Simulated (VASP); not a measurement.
# Y3Mg (Fm-3m) in VASP: relaxation of cell and atoms with LDA

Aim: the relaxation of cell and atoms of Y3Mg with LDA.

All numbers are computed with VASP 6.6.1; they aren't measurements. Logs are shortened: lines on timing, memory, paths and dates and some standing lists are left out, and cuts for length are marked.

### Step 1. The cell of the first run

It takes space group Fm-3m (No. 225, cubic). The conventional cell has a = 7.837 Å, b = 7.837 Å, c = 7.837 Å, α = 90.00°, β = 90.00°, γ = 90.00°. Y (site symmetry m-3m) has 8 Y at 3.39 Å and 6 Mg at 3.92 Å within 4.5 Å. Y (site symmetry -43m) has 10 Y at 3.39 to 3.92 Å and 4 Mg at 3.39 Å within 4.5 Å. Within 4.5 Å of Mg (site symmetry m-3m) lie 14 Y at 3.39 to 3.92 Å.

### Step 2. Relaxation of cell and atoms, LDA

INCAR

```
SYSTEM = Y3Mg
ALGO     = Normal         ! electronic algorithm
EDIFF    = 1E-7           ! SCF threshold, eV
EDIFFG   = -0.03          ! ionic threshold
ENCUT    = 600            ! plane-wave cutoff, eV
GGA      = CA             ! functional
GGA_COMPAT= .False.      
IBRION   = 2              ! ionic algorithm
ISIF     = 3              ! what is computed and relaxed
ISMEAR   = -1             ! smearing method
LASPH    = .True.         ! aspherical terms in the spheres
LCHARG   = .False.        ! write CHGCAR
LREAL    = .False.        ! projectors in reciprocal space
LWAVE    = .False.        ! write WAVECAR
NELM     = 120            ! most SCF steps
NELMIN   = 4            
NSW      = 80             ! ionic steps
PREC     = Accurate       ! precision mode
SIGMA    = 0.15           ! smearing width, eV
```

KPOINTS

```
k-points
0
Gamma
  5 5 5
  0 0 0
```

POSCAR

```
Y3Mg
1.0
    5.5416650000      0.0000000000      0.0000000000
    2.7708325000      4.7992226693      0.0000000000
    2.7708325000      1.5997408898      4.5247505251
Y Mg
3 1
Direct
    0.5000000000      0.5000000000      0.5000000000
    0.2500000000      0.2500000000      0.2500000000
    0.7500000000      0.7500000000      0.7500000000
    0.0000000000      0.0000000000      0.0000000000
```

Potentials or basis: VASP PAW LDA potentials, release 64 (Y_sv, Mg).

Run with:

```
> cat potpaw_LDA.64/Y_sv/POTCAR potpaw_LDA.64/Mg/POTCAR > POTCAR
> mpirun -np 1 vasp_std > vasp.out
```

OUTCAR:

```text
SYSTEM = Y3Mg
   EDIFF = 1E-7
   EDIFFG = -0.03
   ENCUT = 600
   GGA = CA
   IBRION = 2
   ISIF = 3
   ISMEAR = -1
   LASPH = .True.
   LREAL = .False.
   NELM = 120
   NELMIN = 4
   NSW = 80
   PREC = Accurate

 ion  position               nearest neighbor table
   1  0.500  0.500  0.500-   2 3.39   3 3.39   2 3.39   3 3.39   2 3.39   3 3.39   3 3.39   2 3.39
                             4 3.92   4 3.92   4 3.92   4 3.92   4 3.92   4 3.92
   2  0.250  0.250  0.250-   4 3.39   1 3.39   4 3.39   1 3.39   1 3.39   4 3.39   1 3.39   4 3.39
                             3 3.92   3 3.92   3 3.92   3 3.92   3 3.92   3 3.92
   3  0.750  0.750  0.750-   1 3.39   4 3.39   1 3.39   4 3.39   1 3.39   4 3.39   4 3.39   1 3.39
                             2 3.92   2 3.92   2 3.92   2 3.92   2 3.92   2 3.92
   4  0.000  0.000  0.000-   3 3.39   2 3.39   3 3.39   2 3.39   2 3.39   3 3.39   2 3.39   3 3.39
                             1 3.92   1 3.92   1 3.92   1 3.92   1 3.92   1 3.92

  LATTYP: Found a face centered cubic cell.
 ALAT       =     7.8370978012

  Lattice vectors:

 A1 = (   5.5416650000,   0.0000000000,   0.0000000000)
 A2 = (   2.7708325000,   4.7992226693,   0.0000000000)
 A3 = (   2.7708325000,   1.5997408898,   4.5247505251)

Analysis of symmetry for initial positions (statically):
=====================================================================
 Subroutine PRICEL returns:
 Original cell was already a primitive cell.

 Routine SETGRP: Setting up the symmetry group for a
 face centered cubic supercell.

 Subroutine GETGRP returns: Found 48 space group operations
 (whereof 48 operations were pure point group operations)
 out of a pool of 48 trial point group operations.

The static configuration has the point symmetry O_h .

Analysis of symmetry for dynamics (positions and initial velocities):
=====================================================================
 Subroutine PRICEL returns:
 Original cell was already a primitive cell.

 Routine SETGRP: Setting up the symmetry group for a
 face centered cubic supercell.

 Subroutine GETGRP returns: Found 48 space group operations
 (whereof 48 operations were pure point group operations)
 out of a pool of 48 trial point group operations.

The dynamic configuration has the point symmetry O_h .

 Subroutine INISYM returns: Found 48 space group operations
 (whereof 48 operations are pure point group operations),
 and found     1 'primitive' translations

----------------------------------------------------------------------------------------

                                     Primitive cell

  volume of cell :     120.3388

  direct lattice vectors                    reciprocal lattice vectors
     5.541665000  0.000000000  0.000000000     0.180451182 -0.104183539 -0.073668887
     2.770832500  4.799222669  0.000000000     0.000000000  0.208367077 -0.073668887
     2.770832500  1.599740890  4.524750525     0.000000000  0.000000000  0.221006660

  length of vectors
     5.541665000  5.541665000  5.541665000     0.221006660  0.221006660  0.221006660

  position of ions in fractional coordinates (direct lattice)
     0.500000000  0.500000000  0.500000000
     0.250000000  0.250000000  0.250000000
     0.750000000  0.750000000  0.750000000
     0.000000000  0.000000000  0.000000000

  ion indices of the primitive-cell ions
   primitive index   ion index
                 1           1
                 2           2
                 3           3
                 4           4

----------------------------------------------------------------------------------------

 KPOINTS: k-points

Automatic generation of k-mesh.
 Grid dimensions read from file:
 generate k-points for:    5    5    5

 Generating k-lattice:

  Cartesian coordinates                     Fractional coordinates (reciprocal lattice)
     0.036090236 -0.020836708 -0.014733777     0.200000000  0.000000000  0.000000000
     0.000000000  0.041673415 -0.014733777     0.000000000  0.200000000  0.000000000
     0.000000000  0.000000000  0.044201332     0.000000000  0.000000000  0.200000000

  Length of vectors
     0.044201332  0.044201332  0.044201332

  Shift w.r.t. Gamma in fractional coordinates (k-lattice)
     0.000000000  0.000000000  0.000000000

 Subroutine IBZKPT returns following result:
 ===========================================

 Found     10 irreducible k-points:

 Following reciprocal coordinates:
            Coordinates               Weight
  0.000000  0.000000  0.000000      1.000000
  0.200000  0.000000 -0.000000      8.000000
  0.400000 -0.000000 -0.000000      8.000000
  0.200000  0.200000  0.000000      6.000000
  0.400000  0.200000 -0.000000     24.000000
 -0.400000  0.200000  0.000000     24.000000
 -0.200000  0.200000  0.000000     12.000000
  0.400000  0.400000 -0.000000      6.000000
 -0.400000  0.400000  0.000000     12.000000
 -0.400000  0.400000  0.200000     24.000000
   k-points           NKPTS =     10   k-points in BZ     NKDIM =     10   number of bands    NBANDS=     21
   number of dos      NEDOS =    301   number of ions     NIONS =      4
   total plane-waves  NPLWV = 110592
   dimension x,y,z NGX =    48 NGY =   48 NGZ =   48
   dimension x,y,z NGXF=    96 NGYF=   96 NGZF=   96
   ions per type =               3   1
   NGX,Y,Z   is equivalent  to a cutoff of  14.40, 14.40, 14.40 a.u.
   NGXF,Y,Z  is equivalent  to a cutoff of  28.80, 28.80, 28.80 a.u.
 SYSTEM =  Y3Mg
   PREC   = accura    normal or accurate (medium, high low for compatibility)
   ISTART =      0    job   : 0-new  1-cont  2-samecut
   ICHARG =      2    charge: 1-file 2-atom 10-const
   ISPIN  =      1    spin polarized calculation?
   LNONCOLLINEAR =      F non collinear calculations
   LSORBIT =      F    spin-orbit coupling
   LASPH  =      T    aspherical Exc in radial PAW
   ENCUT  =  600.0 eV  44.10 Ry    6.64 a.u.  11.07 11.07 11.07*2*pi/ulx,y,z
   NELM   =    120;   NELMIN=  4; NELMDL= -5     # of ELM steps
   EDIFF  = 0.1E-06   stopping-criterion for ELM
   LREAL  =      F    real-space projection
   EDIFFG = -.3E-01   stopping-criterion for IOM
   NSW    =     80    number of steps for IOM
   IBRION =      2    ionic relax: 0-MD 1-quasi-New 2-CG
   NFREE  =      1    steps in history (QN), initial steepest desc. (CG)
   ISIF   =      3    stress and relaxation
   ISYM   =      2    0-nonsym 1-usesym 2-fastsym
   POTIM  = 0.5000    time-step for ionic-motion
   TEBEG  =    0.0;   TEEND  =   0.0 temperature during run
   PSTRESS=    0.0 pullay stress
   NELECT =      35.0000    total number of electrons
   NUPDOWN=      -1.0000    fix difference up-down
   EMIN   =  10.00;   EMAX   =-10.00  energy-range for DOS
   EFERMI =   0.00;   METHOD = LEGACY
   ISMEAR =    -1;   SIGMA  =   0.15  broadening in eV -4-tet -1-fermi 0-gaus
   EFERMI_NEDOS =   21; number of points for ismear=-14 and -15
   IALGO  =     38    algorithm
   IMIX   =      4    mixing-type and parameters
     AMIX     =   0.40;   BMIX     =  1.00
     AMIX_MAG =   1.60;   BMIX_MAG =  1.00
  volume/ion in A,a.u.               =      30.08       203.02
  Fermi-wavevector in a.u.,A,eV,Ry     =   1.084665  2.049719 16.007226  1.176498
  Thomas-Fermi vector in A             =   2.220760
   LORBIT       =      0    0 simple, 1 ext, 2 COOP (PROOUT), +10 PAW based schemes
   GGA     = CA    functional components
   LHFCALC =     F    Hartree Fock is set to
   AEXX    =    0.0000 exact exchange contribution
   IVDW    =     0    specifies the selected vdW correction
   LEPSILON=     F    determine dielectric tensor
   LRPA    =     F    only Hartree local field effects (RPA)
 conjugate gradient relaxation of ions
 non-spin polarized calculation
  energy-cutoff  :      600.00
  volume of cell :      120.34
 maximum number of plane-waves:      4033
 NGX is ok and might be reduce to    48
   NGX = 23   NGY = 23   NGZ = 23

--------------------------------------- Ionic step        1  -------------------------------------------

 number of electron      35.0000002 magnetization

 Free energy of the ion-electron system (eV)
  ---------------------------------------------------
  ext. energy  EPLUGINS =         0.00000000
  ---------------------------------------------------
  free energy    TOTEN  =       -22.65326338 eV

  energy without entropy =      -22.21153121  energy(sigma->0) =      -22.43239729

------------------------ aborting loop because EDIFF is reached ----------------------------------------

  FORCE on cell =-STRESS in cart. coord.  units (eV):
  Direction    XX          YY          ZZ          XY          YZ          ZX
  --------------------------------------------------------------------------------------
  -------------------------------------------------------------------------------------
  Total       -2.6619549     -2.6619549     -2.6619549     -0.0000000     -0.0000000     -0.0000000
  in kB      -35.4409588    -35.4409588    -35.4409588     -0.0000000     -0.0000000     -0.0000000
  external PRESSURE =     -35.4409588 kB  Pullay stress =       0.0000000 kB
[... 61 lines left out ...]
  energy  without entropy=      -22.3803269591  energy(sigma->0) =      -22.57979653

--------------------------------------- Ionic step        3  -------------------------------------------

 number of electron      35.0000000 magnetization

 Free energy of the ion-electron system (eV)
  ---------------------------------------------------
  ext. energy  EPLUGINS =         0.00000000
  ---------------------------------------------------
  free energy    TOTEN  =       -22.77964242 eV

  energy without entropy =      -22.37860643  energy(sigma->0) =      -22.57912443

 E-fermi :   3.2802     XC(G=0):  -9.8510

 val. band max:        3.2658364570   @ k =   0.4000   0.2000  -0.0000
 cond. band min:       3.3126614250   @ k =   0.4000   0.4000  -0.0000
 fundamental gap:      0.0468249680
 Fermi energy:         3.2801808311

 k-point     1 :       0.0000    0.0000    0.0000
  band No.  band energies     occupation
      1     -39.1090      2.00000
      2     -39.0005      2.00000
      3     -38.9302      2.00000
      4     -19.3818      2.00000
      5     -19.3818      2.00000
      6     -19.3818      2.00000
[... 260 lines left out ...]
  FREE ENERGIE OF THE ION-ELECTRON SYSTEM (eV)
  ---------------------------------------------------
  free  energy   TOTEN  =       -22.7796424241 eV

  energy  without entropy=      -22.3786064278  energy(sigma->0) =      -22.57912443

 reached required accuracy - stopping structural energy minimisation
```

Run time: 4.3 min. Hardware: 1 thread of Intel Xeon 8481C, shared host; peak memory 0.29 GiB.

What came out:

```
Free energy                           : -22.7796 eV
Relaxed volume                        : 27.41 Å³/atom
Relaxed cell                          : a = 5.372 Å, b = 5.372 Å, c = 5.372 Å, α = 60.00°, β = 60.00°, γ = 60.00°
Space group after relaxing (to 0.1 Å) : Fm-3m (No. 225)
Energy gained by relaxing             : 31.6 meV/atom
Ionic steps                           : 3
Pressure after relaxing               : 0.0 GPa
Band gap on the k mesh                : zero (an odd number of electrons rules out a gap without spin polarisation)
```

The path:
| step | energy change (eV) | largest force (eV/Å) | pressure (GPa) | volume (Å³) |
| --- | --- | --- | --- | --- |
| 1 | 0.0000 | 0.0000 | -3.54 | 120.34 |
| 2 | -0.1260 | 0.0000 | 0.22 | 109.12 |
| 3 | -0.1264 | 0.0000 | 0.00 | 109.65 |

Final structure:
```
Y Mg
1.0
     5.37247    0.00000    0.00000
     2.68623    4.65269    0.00000
     2.68623    1.55090    4.38660
Y Mg
3 1
Direct
  0.50000 0.50000 0.50000
  0.25000 0.25000 0.25000
  0.75000 0.75000 0.75000
  0.00000 0.00000 0.00000
```

Caveat: the highest band is partly filled, so the run has too few bands.

The gap in the log of VASP goes by the Fermi energy; the results here count the filled bands.